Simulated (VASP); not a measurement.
# KRhO3 (Pm-3m) in VASP: further runs

KRhO3 is run at these levels: PBEsol; tasks: single point.

Everything below comes from runs of VASP 6.6.1. Logs are shortened: lines on timing, memory, paths and dates and some standing lists are left out, and cuts for length are marked.

### 1 The cell of the first run

The structure is cubic, space group Pm-3m (No. 221). The conventional cell has a = 3.992 Å, b = 3.992 Å, c = 3.992 Å, α = 90.00°, β = 90.00°, γ = 90.00°. K (site symmetry m-3m) has 12 O at 2.82 Å and 8 Rh at 3.46 Å within 3.7 Å. Within 2.6 Å of Rh (site symmetry m-3m) lie 6 O at 2.00 Å. Within 2.6 Å of O (site symmetry 4/mmm) lie 2 Rh at 2.00 Å.

### 2 Single point, PBEsol, collinear spin, ferromagnetic start

The input, INCAR:

```
  PREC = Accurate
  ENCUT = 520
  EDIFF = 1E-7
  ISMEAR = 0
  SIGMA = 0.1
  LREAL = F
  LASPH = T
  NELM = 150
  ALGO = Normal
  ISIF = 2
  LWAVE = F
  LCHARG = F
  ISPIN = 2
  MAGMOM = 0 2.77 0.97 0.97 0.97
  LORBIT = 11
  NUPDOWN = 6.0
  LMAXMIX = 4
  GGA = PS
  NBANDS = 33
```

The input, KPOINTS:

```
regular mesh
0
Gamma
  10 10 10
```

The input, POSCAR:

```
KRhO3
1.0
    3.9915770000      0.0000000000      0.0000000000
    0.0000000000      3.9915770000      0.0000000000
    0.0000000000      0.0000000000      3.9915770000
K Rh O
1 1 3
Direct
    0.0000000000      0.0000000000      0.0000000000
    0.5000000000      0.5000000000      0.5000000000
    0.5000000000      0.5000000000      0.0000000000
    0.5000000000      0.0000000000      0.5000000000
    0.0000000000      0.5000000000      0.5000000000
```

Potentials or basis: VASP PAW PBE potentials, release 64 (K_sv, Rh_pv, O).

Run with:

```bash
cat potpaw_PBE.64/K_sv/POTCAR potpaw_PBE.64/Rh_pv/POTCAR potpaw_PBE.64/O/POTCAR > POTCAR
mpirun -np 1 vasp_std > vasp.out
```

OUTCAR:

```text
PREC = Accurate
   ENCUT = 520
   EDIFF = 1E-7
   ISMEAR = 0
   LREAL = F
   LASPH = T
   NELM = 150
   ISIF = 2
   ISPIN = 2
   LORBIT = 11
   NUPDOWN = 6.0
   GGA = PS

 ion  position               nearest neighbor table
   1  0.000  0.000  0.000-   3 2.82   4 2.82   5 2.82   4 2.82   5 2.82   3 2.82   5 2.82   5 2.82
                             3 2.82   4 2.82   4 2.82   3 2.82   2 3.46   2 3.46   2 3.46   2 3.46
   2  0.500  0.500  0.500-   3 2.00   4 2.00   5 2.00   3 2.00   4 2.00   5 2.00   1 3.46   1 3.46
                             1 3.46   1 3.46   1 3.46   1 3.46   1 3.46   1 3.46
   3  0.500  0.500  0.000-   2 2.00   2 2.00   1 2.82   1 2.82   1 2.82   1 2.82
   4  0.500  0.000  0.500-   2 2.00   2 2.00   1 2.82   1 2.82   1 2.82   1 2.82
   5  0.000  0.500  0.500-   2 2.00   2 2.00   1 2.82   1 2.82   1 2.82   1 2.82

  LATTYP: Found a simple cubic cell.
 ALAT       =     3.9915770000

  Lattice vectors:

 A1 = (   3.9915770000,   0.0000000000,   0.0000000000)
 A2 = (   0.0000000000,   3.9915770000,   0.0000000000)
 A3 = (   0.0000000000,   0.0000000000,   3.9915770000)

Analysis of symmetry for initial positions (statically):
=====================================================================
 Subroutine PRICEL returns:
 Original cell was already a primitive cell.

 Routine SETGRP: Setting up the symmetry group for a
 simple cubic supercell.

 Subroutine GETGRP returns: Found 48 space group operations
 (whereof 48 operations were pure point group operations)
 out of a pool of 48 trial point group operations.

The static configuration has the point symmetry O_h .

Analysis of symmetry for dynamics (positions and initial velocities):
=====================================================================
 Subroutine PRICEL returns:
 Original cell was already a primitive cell.

 Routine SETGRP: Setting up the symmetry group for a
 simple cubic supercell.

 Subroutine GETGRP returns: Found 48 space group operations
 (whereof 48 operations were pure point group operations)
 out of a pool of 48 trial point group operations.

The dynamic configuration has the point symmetry O_h .

Analysis of structural, dynamic, and magnetic symmetry:
=====================================================================
 Subroutine PRICEL returns:
 Original cell was already a primitive cell.

 Routine SETGRP: Setting up the symmetry group for a
 simple cubic supercell.

 Subroutine GETGRP returns: Found 48 space group operations
 (whereof 48 operations were pure point group operations)
 out of a pool of 48 trial point group operations.

The overall configuration has the point symmetry O_h .

 Subroutine INISYM returns: Found 48 space group operations
[... 137 lines left out ...]
  volume of cell :       63.60
 maximum number of plane-waves:      1743
 NGX is ok and might be reduce to    30
   NGX = 15   NGY = 15   NGZ = 15

 number of electron      41.9999971 magnetization       5.9999838

 Free energy of the ion-electron system (eV)
  ---------------------------------------------------
  ext. energy  EPLUGINS =         0.00000000
  ---------------------------------------------------
  free energy    TOTEN  =       -24.66988818 eV

  energy without entropy =      -24.65710724  energy(sigma->0) =      -24.66349771

 E-fermi :   2.3366     XC(G=0): -11.0803

 val. band max:        7.6490047113   @ k =   0.5000   0.5000   0.5000
 cond. band min:       2.3392909718   @ k =   0.2000   0.2000   0.0000
 fundamental gap:     -5.3097137395
 Fermi energy:         8.2496598469

 spin component 1

 k-point     1 :       0.0000    0.0000    0.0000
  band No.  band energies     occupation
      1     -44.8946      1.00000
      2     -44.8946      1.00000
      3     -44.8946      1.00000
      4     -24.7443      1.00000
      5     -15.7572      1.00000
      6     -14.9645      1.00000
[... 853 lines left out ...]
     32      17.0802      0.00000
     33      18.2265      0.00000

 [... further k-points ...]

 spin component 2

 k-point     1 :       0.0000    0.0000    0.0000
  band No.  band energies     occupation
      1     -42.3909      1.00000
      2     -42.3909      1.00000
      3     -42.3909      1.00000
      4     -24.7378      1.00000
      5     -14.3106      1.00000
      6     -13.3661      1.00000
[... 853 lines left out ...]
     32      17.6711      0.00000
     33      18.8083      0.00000

 [... further k-points ...]

------------------------ aborting loop because EDIFF is reached ----------------------------------------

  FORCE on cell =-STRESS in cart. coord.  units (eV):
  Direction    XX          YY          ZZ          XY          YZ          ZX
  --------------------------------------------------------------------------------------
  -------------------------------------------------------------------------------------
  Total        9.1573598      9.1573598      9.1573598     -0.0000000      0.0000000     -0.0000000
  in kB      230.6998568    230.6998568    230.6998568     -0.0000000      0.0000000     -0.0000000
  external PRESSURE =     230.6998568 kB  Pullay stress =       0.0000000 kB

 VOLUME and BASIS-vectors are now :
 -----------------------------------------------------------------------------
  energy-cutoff  :      520.00
  volume of cell :       63.60
      direct lattice vectors                 reciprocal lattice vectors
     3.991577000  0.000000000  0.000000000     0.250527548  0.000000000  0.000000000
     0.000000000  3.991577000  0.000000000     0.000000000  0.250527548  0.000000000
     0.000000000  0.000000000  3.991577000     0.000000000  0.000000000  0.250527548

 POSITION                                       TOTAL-FORCE (eV/Angst)
 -----------------------------------------------------------------------------------
      0.00000      0.00000      0.00000         0.000000      0.000000      0.000000
      1.99579      1.99579      1.99579         0.000000      0.000000      0.000000
      1.99579      1.99579      0.00000         0.000000      0.000000      0.000000
      1.99579      0.00000      1.99579         0.000000      0.000000      0.000000
      0.00000      1.99579      1.99579         0.000000      0.000000      0.000000
 -----------------------------------------------------------------------------------
    total drift:                                0.000000      0.000000     -0.000000

  FREE ENERGIE OF THE ION-ELECTRON SYSTEM (eV)
  ---------------------------------------------------
  free  energy   TOTEN  =       -24.6698881805 eV

  energy  without entropy=      -24.6571072358  energy(sigma->0) =      -24.66349771

 total charge

# of ion       s       p       d       tot
------------------------------------------
    1        1.959   5.582   0.042   7.583
    2        0.375   6.401   6.773  13.549
    3        1.581   3.321   0.000   4.902
    4        1.581   3.321   0.000   4.902
    5        1.581   3.321   0.000   4.902
--------------------------------------------------
tot          7.078  21.946   6.816  35.840

 magnetization (x)

# of ion       s       p       d       tot
------------------------------------------
    1       -0.001   0.002  -0.000   0.002
    2        0.024   0.034   2.933   2.991
    3        0.034   0.794   0.000   0.828
    4        0.034   0.794   0.000   0.828
    5        0.034   0.794   0.000   0.828
--------------------------------------------------
tot          0.125   2.418   2.932   5.475
```

OSZICAR:

```text
N       E                     dE             d eps       ncg     rms          rms(c)
DAV:   1     0.397506542457E+03    0.39751E+03   -0.23626E+04  7392   0.131E+03
DAV:   2    -0.954999496262E+01   -0.40706E+03   -0.38727E+03  8397   0.389E+02
DAV:   3    -0.295430576740E+02   -0.19993E+02   -0.19686E+02  9120   0.864E+01
DAV:   4    -0.300482872622E+02   -0.50523E+00   -0.50363E+00 10462   0.114E+01
DAV:   5    -0.300533723718E+02   -0.50851E-02   -0.50838E-02  9152   0.109E+00    0.465E+01
DAV:   6    -0.251116540947E+02    0.49417E+01   -0.30280E+01  8306   0.403E+01    0.408E+01
DAV:   7    -0.246477510819E+02    0.46390E+00   -0.50009E+00  8099   0.219E+01    0.244E+01
DAV:   8    -0.247148463943E+02   -0.67095E-01   -0.54915E-01  8455   0.397E+00    0.136E+01
DAV:   9    -0.246639072405E+02    0.50939E-01   -0.17265E-01  8386   0.377E+00    0.149E+00
DAV:  10    -0.246708904459E+02   -0.69832E-02   -0.17927E-02  8274   0.102E+00    0.451E-01
DAV:  11    -0.246699041656E+02    0.98628E-03   -0.21623E-03  8936   0.419E-01    0.115E-01
DAV:  12    -0.246698814482E+02    0.22717E-04   -0.49270E-04  9754   0.159E-01    0.699E-02
DAV:  13    -0.246698815380E+02   -0.89711E-07   -0.90134E-05  8892   0.790E-02    0.398E-02
DAV:  14    -0.246698877561E+02   -0.62181E-05   -0.10466E-05  8586   0.213E-02    0.154E-02
DAV:  15    -0.246698882172E+02   -0.46117E-06   -0.20613E-06  8573   0.109E-02    0.716E-03
DAV:  16    -0.246698881805E+02    0.36720E-07   -0.83262E-07  8505   0.817E-03
   1 F= -.24669888E+02 E0= -.24663498E+02  d E =-.127809E-01  mag=     6.0000
```

Wall time 97 s (1 thread of Intel Xeon 6975P-C (Granite Rapids), shared host); peak memory 0.3 GiB.

What came out:

```
Free energy                                           : -24.6699 eV
Pressure                                              : 23.1 GPa
Net moment                                            : 6.00 μB per cell
Site moments                                          : K +0.00; Rh +2.99; O +0.83 μB
Valence electrons inside the program's atomic spheres : K 7.58; Rh 13.55; O 4.90
```

Caveat: the cell stands under pressure; the PAW data sets were made with another functional, which shifts forces and pressure a little; the total moment is fixed, so each spin has its own Fermi level and the state may be an excited one.

### 3 Single point, PBEsol, collinear spin, ferromagnetic start

INCAR: that of step 2 with these lines changed.

```diff
@@ -13,5 +13,5 @@
   ISPIN = 2
-  MAGMOM = 0 2.77 0.97 0.97 0.97
+  MAGMOM = 0.11 2.78 1.16 1.16 1.16
   LORBIT = 11
-  NUPDOWN = 6.0
+  NUPDOWN = 7.0
   LMAXMIX = 4
```

KPOINTS is that of step 2.

POSCAR is that of step 2.

Potentials or basis: VASP PAW PBE potentials, release 64 (K_sv, Rh_pv, O).

Run with:

```bash
cat potpaw_PBE.64/K_sv/POTCAR potpaw_PBE.64/Rh_pv/POTCAR potpaw_PBE.64/O/POTCAR > POTCAR
mpirun -np 1 vasp_std > vasp.out
```

Wall time 1.7 min (1 thread of Intel Xeon 6975P-C (Granite Rapids), shared host); peak memory 0.31 GiB.

Results (log left out):

| Property | Result |
| --- | --- |
| Free energy | -20.5676 eV |
| Pressure | 31.8 GPa |
| Net moment | 7.00 μB per cell |
| Site moments | K +0.09; Rh +3.01; O +0.98 μB |
| Valence electrons inside the program's atomic spheres | K 7.64; Rh 13.55; O 4.86 |

Caveat: the cell stands under pressure; the PAW data sets were made with another functional, which shifts forces and pressure a little; the total moment is fixed, so each spin has its own Fermi level and the state may be an excited one.

### 4 Single point, PBEsol, collinear spin, ferromagnetic start

The input, INCAR:

```
SYSTEM = KRhO3
PREC     = Accurate       ! precision mode
ENCUT    = 520            ! plane-wave cutoff, eV
EDIFF    = 1E-7           ! SCF threshold, eV
ISMEAR   = 0              ! smearing method
SIGMA    = 0.1            ! smearing width, eV
LREAL    = .FALSE.        ! projectors in reciprocal space
LASPH    = .TRUE.         ! aspherical terms in the spheres
NELM     = 150            ! most SCF steps
ALGO     = Normal         ! electronic algorithm
ISIF     = 2              ! what is computed and relaxed
LWAVE    = .FALSE.        ! write WAVECAR
LCHARG   = .FALSE.        ! write CHGCAR
ISPIN    = 2              ! spin polarisation
MAGMOM   = 0.23 2.78 1.34 1.34 1.34 ! initial moments
LORBIT   = 11             ! projections on sites
NUPDOWN  = 8.0            ! fixed moment
LMAXMIX  = 4              ! l up to which the mixer works
GGA      = PS             ! functional
NBANDS   = 33             ! bands
```

The input, KPOINTS:

```
regular mesh
0
G
  10 10 10
  0 0 0
```

POSCAR is that of step 3.

Run with:

```bash
cat potpaw_PBE.64/K_sv/POTCAR potpaw_PBE.64/Rh_pv/POTCAR potpaw_PBE.64/O/POTCAR > POTCAR
mpirun -np 1 vasp_std > vasp.out
```

Wall time 3.3 min (1 thread of Intel Xeon Platinum 8259CL at 2.50GHz (Skylake/Cascade Lake), shared host); peak memory 0.31 GiB.

The run converged. Its results:

```
Free energy                                           : -15.9046 eV
Pressure                                              : 39.9 GPa
Net moment                                            : 8.00 μB per cell
Site moments                                          : K +0.19; Rh +3.02; O +1.14 μB
Valence electrons inside the program's atomic spheres : K 7.70; Rh 13.55; O 4.82
```

Caveat: the cell stands under pressure; the PAW data sets were made with another functional, which shifts forces and pressure a little; the total moment is fixed, so each spin has its own Fermi level and the state may be an excited one.

### 5 Overview

| fixed moment (μB) | pressure (GPa) | moment (μB) |
| --- | --- | --- |
| 6.0 | 23.1 | 6.00 |
| 7.0 | 31.8 | 7.00 |
| 8.0 | 39.9 | 8.00 |

Alike in all rows: task single point; level PBEsol; potentials or basis VASP PAW PBE potentials, release 64 (K_sv, Rh_pv, O); spin collinear, ferromagnetic start; cell as given; k mesh 10 × 10 × 10; cutoff (eV) 520; smearing gaussian 0.1 eV.

Caveats: the cell stands under pressure; the PAW data sets were made with another functional, which shifts forces and pressure a little; the total moment is fixed, so each spin has its own Fermi level and the state may be an excited one.

Absolute energies hang on the potentials; compare differences alone.
